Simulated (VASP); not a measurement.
# CrTe2 (P-3m1) in VASP: single point with PBEsol

Aim: the single point of CrTe2 with PBEsol.

Everything below comes from runs of VASP 6.6.1. Logs are shortened: lines on timing, memory, paths and dates and some standing lists are left out, and cuts for length are marked.

**1. The cell of the first run**

The structure is trigonal, space group P-3m1 (No. 164). The conventional cell has a = 3.863 Å, b = 3.863 Å, c = 6.200 Å, α = 90.00°, β = 90.00°, γ = 120.00°. Within 3.6 Å of Cr (site symmetry -3m) lie 6 Te at 2.71 Å. Te (site symmetry 3m) has 3 Cr at 2.71 Å within 3.6 Å.

**2. Single point, PBEsol, collinear spin, ferromagnetic start**

File INCAR:

```
  PREC = Accurate
  ENCUT = 500
  EDIFF = 1E-6
  ISMEAR = 0
  SIGMA = 0.1
  LREAL = False
  LASPH = True
  NELM = 200
  ALGO = Normal
  ISIF = 2
  LWAVE = False
  LCHARG = False
  ISPIN = 2
  MAGMOM = 3 0 0
  LORBIT = 11
  LMAXMIX = 4
  GGA = PS
  NBANDS = 23
  GGA_COMPAT = False
```

File KPOINTS:

```
Automatic mesh
0
Gamma
  7 7 4
```

File POSCAR:

```
CrTe2
1.0
    3.8632595900      0.0000000000      0.0000000000
   -1.9316297950      3.3456809464      0.0000000000
    0.0000000000      0.0000000000      6.1995532100
Cr Te
1 2
Direct
    0.0000000000      0.0000000000      0.5000000000
    0.3333333333      0.6666666667      0.2521245300
    0.6666666667      0.3333333333      0.7478754700
```

Potentials or basis: VASP PAW PBE potentials, release 64 (Cr_pv, Te).

The run is started by

```
cat potpaw_PBE.64/Cr_pv/POTCAR potpaw_PBE.64/Te/POTCAR > POTCAR
mpirun -np 1 vasp_std > vasp.out
```

OUTCAR:

```text
PREC = Accurate
   ENCUT = 500
   EDIFF = 1E-6
   ISMEAR = 0
   LREAL = False
   LASPH = True
   NELM = 200
   ISIF = 2
   ISPIN = 2
   LORBIT = 11
   GGA = PS

 ion  position               nearest neighbor table
   1  0.000  0.000  0.500-   2 2.71   3 2.71   3 2.71   2 2.71   3 2.71   2 2.71
   2  0.333  0.667  0.252-   1 2.71   1 2.71   1 2.71
   3  0.667  0.333  0.748-   1 2.71   1 2.71   1 2.71

  LATTYP: Found a hexagonal cell.
 ALAT       =     3.8632595900
 C/A-ratio  =     1.6047467341

  Lattice vectors:

 A1 = (   3.8632595900,   0.0000000000,   0.0000000000)
 A2 = (  -1.9316297950,   3.3456809464,   0.0000000000)
 A3 = (   0.0000000000,   0.0000000000,   6.1995532100)

Analysis of symmetry for initial positions (statically):
=====================================================================
 Subroutine PRICEL returns:
 Original cell was already a primitive cell.

 Routine SETGRP: Setting up the symmetry group for a
 hexagonal supercell.

 Subroutine GETGRP returns: Found 12 space group operations
 (whereof 12 operations were pure point group operations)
 out of a pool of 24 trial point group operations.

The static configuration has the point symmetry D_3d.

Analysis of symmetry for dynamics (positions and initial velocities):
=====================================================================
 Subroutine PRICEL returns:
 Original cell was already a primitive cell.

 Routine SETGRP: Setting up the symmetry group for a
 hexagonal supercell.

 Subroutine GETGRP returns: Found 12 space group operations
 (whereof 12 operations were pure point group operations)
 out of a pool of 24 trial point group operations.

The dynamic configuration has the point symmetry D_3d.

Analysis of structural, dynamic, and magnetic symmetry:
=====================================================================
 Subroutine PRICEL returns:
 Original cell was already a primitive cell.

 Routine SETGRP: Setting up the symmetry group for a
 hexagonal supercell.

 Subroutine GETGRP returns: Found 12 space group operations
 (whereof 12 operations were pure point group operations)
 out of a pool of 24 trial point group operations.

The overall configuration has the point symmetry D_3d.

 Subroutine INISYM returns: Found 12 space group operations
 (whereof 12 operations are pure point group operations),
 and found     1 'primitive' translations

----------------------------------------------------------------------------------------

                                     Primitive cell

  volume of cell :      80.1307

  direct lattice vectors                    reciprocal lattice vectors
     3.863259590  0.000000000  0.000000000     0.258848772  0.149446408  0.000000000
    -1.931629795  3.345680946  0.000000000     0.000000000  0.298892816  0.000000000
     0.000000000  0.000000000  6.199553210     0.000000000  0.000000000  0.161301946

  length of vectors
     3.863259590  3.863259590  6.199553210     0.298892816  0.298892816  0.161301946

  position of ions in fractional coordinates (direct lattice)
     0.000000000  0.000000000  0.500000000
     0.333333333  0.666666667  0.252124530
     0.666666667  0.333333333  0.747875470

  ion indices of the primitive-cell ions
   primitive index   ion index
                 1           1
                 2           2
                 3           3

----------------------------------------------------------------------------------------

 KPOINTS: Automatic mesh

Automatic generation of k-mesh.
 Grid dimensions read from file:
 generate k-points for:    7    7    4

 Generating k-lattice:

  Cartesian coordinates                     Fractional coordinates (reciprocal lattice)
     0.036978396  0.021349487  0.000000000     0.142857143 -0.000000000  0.000000000
     0.000000000  0.042698974  0.000000000     0.000000000  0.142857143  0.000000000
     0.000000000  0.000000000  0.040325487     0.000000000  0.000000000  0.250000000

  Length of vectors
     0.042698974  0.042698974  0.040325487

  Shift w.r.t. Gamma in fractional coordinates (k-lattice)
     0.000000000  0.000000000  0.000000000

 Subroutine IBZKPT returns following result:
 ===========================================

 Found     28 irreducible k-points:

 Following reciprocal coordinates:
            Coordinates               Weight
  0.000000  0.000000  0.000000      1.000000
  0.142857  0.000000  0.000000      6.000000
  0.285714  0.000000  0.000000      6.000000
  0.428571  0.000000  0.000000      6.000000
  0.142857  0.142857  0.000000      6.000000
  0.285714  0.142857  0.000000     12.000000
[... 16 lines left out ...]
  0.285714  0.000000  0.500000      6.000000
  0.428571  0.000000  0.500000      6.000000
 [... further k-points ...]
   k-points           NKPTS =     28   k-points in BZ     NKDIM =     28   number of bands    NBANDS=     23
   number of dos      NEDOS =    301   number of ions     NIONS =      3
   total plane-waves  NPLWV =  37632
   dimension x,y,z NGX =    28 NGY =   28 NGZ =   48
   dimension x,y,z NGXF=    56 NGYF=   56 NGZF=   96
   ions per type =               1   2
   NGX,Y,Z   is equivalent  to a cutoff of  12.05, 12.05, 12.87 a.u.
   NGXF,Y,Z  is equivalent  to a cutoff of  24.10, 24.10, 25.74 a.u.
 SYSTEM =  unknown system
   PREC   = accura    normal or accurate (medium, high low for compatibility)
   ISTART =      0    job   : 0-new  1-cont  2-samecut
   ICHARG =      2    charge: 1-file 2-atom 10-const
   ISPIN  =      2    spin polarized calculation?
   LNONCOLLINEAR =      F non collinear calculations
   LSORBIT =      F    spin-orbit coupling
   LASPH  =      T    aspherical Exc in radial PAW
   ENCUT  =  500.0 eV  36.75 Ry    6.06 a.u.   7.04  7.04 11.30*2*pi/ulx,y,z
   NELM   =    200;   NELMIN=  2; NELMDL= -5     # of ELM steps
   EDIFF  = 0.1E-05   stopping-criterion for ELM
   LREAL  =      F    real-space projection
   EDIFFG = 0.1E-04   stopping-criterion for IOM
   NSW    =      0    number of steps for IOM
   IBRION =     -1    ionic relax: 0-MD 1-quasi-New 2-CG
   NFREE  =      0    steps in history (QN), initial steepest desc. (CG)
   ISIF   =      2    stress and relaxation
   ISYM   =      2    0-nonsym 1-usesym 2-fastsym
   POTIM  = 0.5000    time-step for ionic-motion
   TEBEG  =    0.0;   TEEND  =   0.0 temperature during run
   PSTRESS=    0.0 pullay stress
   NELECT =      24.0000    total number of electrons
   NUPDOWN=      -1.0000    fix difference up-down
   EMIN   =  10.00;   EMAX   =-10.00  energy-range for DOS
   EFERMI =   0.00;   METHOD = LEGACY
   ISMEAR =     0;   SIGMA  =   0.10  broadening in eV -4-tet -1-fermi 0-gaus
   EFERMI_NEDOS =   21; number of points for ismear=-14 and -15
   IALGO  =     38    algorithm
   IMIX   =      4    mixing-type and parameters
     AMIX     =   0.40;   BMIX     =  1.00
     AMIX_MAG =   1.60;   BMIX_MAG =  1.00
  volume/ion in A,a.u.               =      26.71       180.25
  Fermi-wavevector in a.u.,A,eV,Ry     =   1.095332  2.069877 16.323610  1.199751
  Thomas-Fermi vector in A             =   2.231653
   LORBIT       =     11    0 simple, 1 ext, 2 COOP (PROOUT), +10 PAW based schemes
   GGA     = PS    functional components
   LHFCALC =     F    Hartree Fock is set to
   AEXX    =    0.0000 exact exchange contribution
   IVDW    =     0    specifies the selected vdW correction
   LEPSILON=     F    determine dielectric tensor
   LRPA    =     F    only Hartree local field effects (RPA)
 spin polarized calculation
 Gauss-broadening in eV      SIGMA  =   0.10
  energy-cutoff  :      500.00
  volume of cell :       80.13
 maximum number of plane-waves:      2044
   NGX = 15   NGY = 15   NGZ = 23

 number of electron      23.9999985 magnetization       2.5108140

 Free energy of the ion-electron system (eV)
  ---------------------------------------------------
  ext. energy  EPLUGINS =         0.00000000
  ---------------------------------------------------
  free energy    TOTEN  =       -17.67508972 eV

  energy without entropy =      -17.66731104  energy(sigma->0) =      -17.67120038

 E-fermi :   5.9878     XC(G=0):  -9.9229

 val. band max:        5.9692457050   @ k =   0.2857   0.2857   0.0000
 cond. band min:       5.9967511300   @ k =   0.1429   0.0000   0.5000
 fundamental gap:      0.0275054250
 Fermi energy:         5.9878458030

 spin component 1

 k-point     1 :       0.0000    0.0000    0.0000
  band No.  band energies     occupation
      1     -37.6827      1.00000
      2     -37.6793      1.00000
      3     -37.6793      1.00000
      4      -6.2798      1.00000
      5      -4.4331      1.00000
      6       0.9942      1.00000
[... 15 lines left out ...]
     22      15.0494      0.00000
     23      16.0444      0.00000
[... 575 lines left out ...]
      1     -37.6874      1.00000
      2     -37.6812      1.00000
      3     -37.6810      1.00000
      4      -4.5375      1.00000
      5      -4.3849      1.00000
      6       1.1006      1.00000
[... 15 lines left out ...]
     22      15.1310      0.00000
     23      16.6532      0.00000

 [... further k-points ...]

 spin component 2

 k-point     1 :       0.0000    0.0000    0.0000
  band No.  band energies     occupation
      1     -34.9542      1.00000
      2     -34.9184      1.00000
      3     -34.9184      1.00000
      4      -6.3286      1.00000
      5      -4.5676      1.00000
      6       1.1690      1.00000
[... 15 lines left out ...]
     22      16.1074      0.00000
     23      16.4046      0.00000
[... 575 lines left out ...]
      1     -34.9520      1.00000
      2     -34.9285      1.00000
      3     -34.9207      1.00000
      4      -4.6346      1.00000
      5      -4.5076      1.00000
      6       1.3322      1.00000
[... 15 lines left out ...]
     22      16.1090      0.00000
     23      16.8752      0.00000

 [... further k-points ...]

------------------------ aborting loop because EDIFF is reached ----------------------------------------

  FORCE on cell =-STRESS in cart. coord.  units (eV):
  Direction    XX          YY          ZZ          XY          YZ          ZX
  --------------------------------------------------------------------------------------
  -------------------------------------------------------------------------------------
  Total       -2.0196972     -2.0196972     -1.7336829      0.0000000      0.0000000      0.0000000
  in kB      -40.3829490    -40.3829490    -34.6642214      0.0000000      0.0000000      0.0000000
  external PRESSURE =     -38.4767064 kB  Pullay stress =       0.0000000 kB

 VOLUME and BASIS-vectors are now :
 -----------------------------------------------------------------------------
  energy-cutoff  :      500.00
  volume of cell :       80.13
      direct lattice vectors                 reciprocal lattice vectors
     3.863259590  0.000000000  0.000000000     0.258848772  0.149446408  0.000000000
    -1.931629795  3.345680946  0.000000000     0.000000000  0.298892816  0.000000000
     0.000000000  0.000000000  6.199553210     0.000000000  0.000000000  0.161301946

 POSITION                                       TOTAL-FORCE (eV/Angst)
 -----------------------------------------------------------------------------------
      0.00000      0.00000      3.09978         0.000000      0.000000      0.000000
     -0.00000      2.23045      1.56306         0.000000      0.000000      0.180306
      1.93163      1.11523      4.63649        -0.000000      0.000000     -0.180306
 -----------------------------------------------------------------------------------
    total drift:                               -0.000000     -0.000000      0.000000

  FREE ENERGIE OF THE ION-ELECTRON SYSTEM (eV)
  ---------------------------------------------------
  free  energy   TOTEN  =       -17.6750897241 eV

  energy  without entropy=      -17.6673110435  energy(sigma->0) =      -17.67120038

 total charge

# of ion       s       p       d       tot
------------------------------------------
    1        0.279   6.232   4.133  10.644
    2        1.387   1.936   0.038   3.360
    3        1.387   1.936   0.038   3.360
--------------------------------------------------
tot          3.052  10.104   4.209  17.364

 magnetization (x)

# of ion       s       p       d       tot
------------------------------------------
    1        0.040   0.025   2.713   2.778
    2       -0.004  -0.166   0.007  -0.164
    3       -0.004  -0.166   0.007  -0.164
--------------------------------------------------
tot          0.032  -0.308   2.726   2.450
```

Wall time 2.5 min (1 thread of AMD EPYC 7R43 (Zen 3), shared host); peak memory 0.22 GiB.

Results:

```
Free energy                                           : -17.6751 eV
Pressure                                              : -3.8 GPa
Largest force                                         : 0.180 eV/Å
Net moment                                            : 2.51 μB per cell
Site moments                                          : Cr +2.78; Te -0.16 μB
Valence electrons inside the program's atomic spheres : Cr 10.64; Te 3.36
```

Forces on the atoms (eV/Å):
```
Cr   0.000  0.000  0.000
Te   0.000  0.000  0.180
Te   0.000  0.000 -0.180
```

Stress tensor (GPa, compression positive):
```
-4.04  0.00  0.00
 0.00 -4.04  0.00
 0.00  0.00 -3.47
```

Caveat: the cell stands under tension; an empty level that is flat over the whole mesh marks a ghost state of the potentials, not a band; the PAW data sets were made with another functional, which shifts forces and pressure a little; spin-orbit coupling is left out, which moves the levels of the heavy elements; this functional lacks dispersion, which binds the layers, so the pressure and a relaxed spacing across them are unreliable; a cell with one magnetic atom can't hold antiferromagnetic order, which such compounds often take.
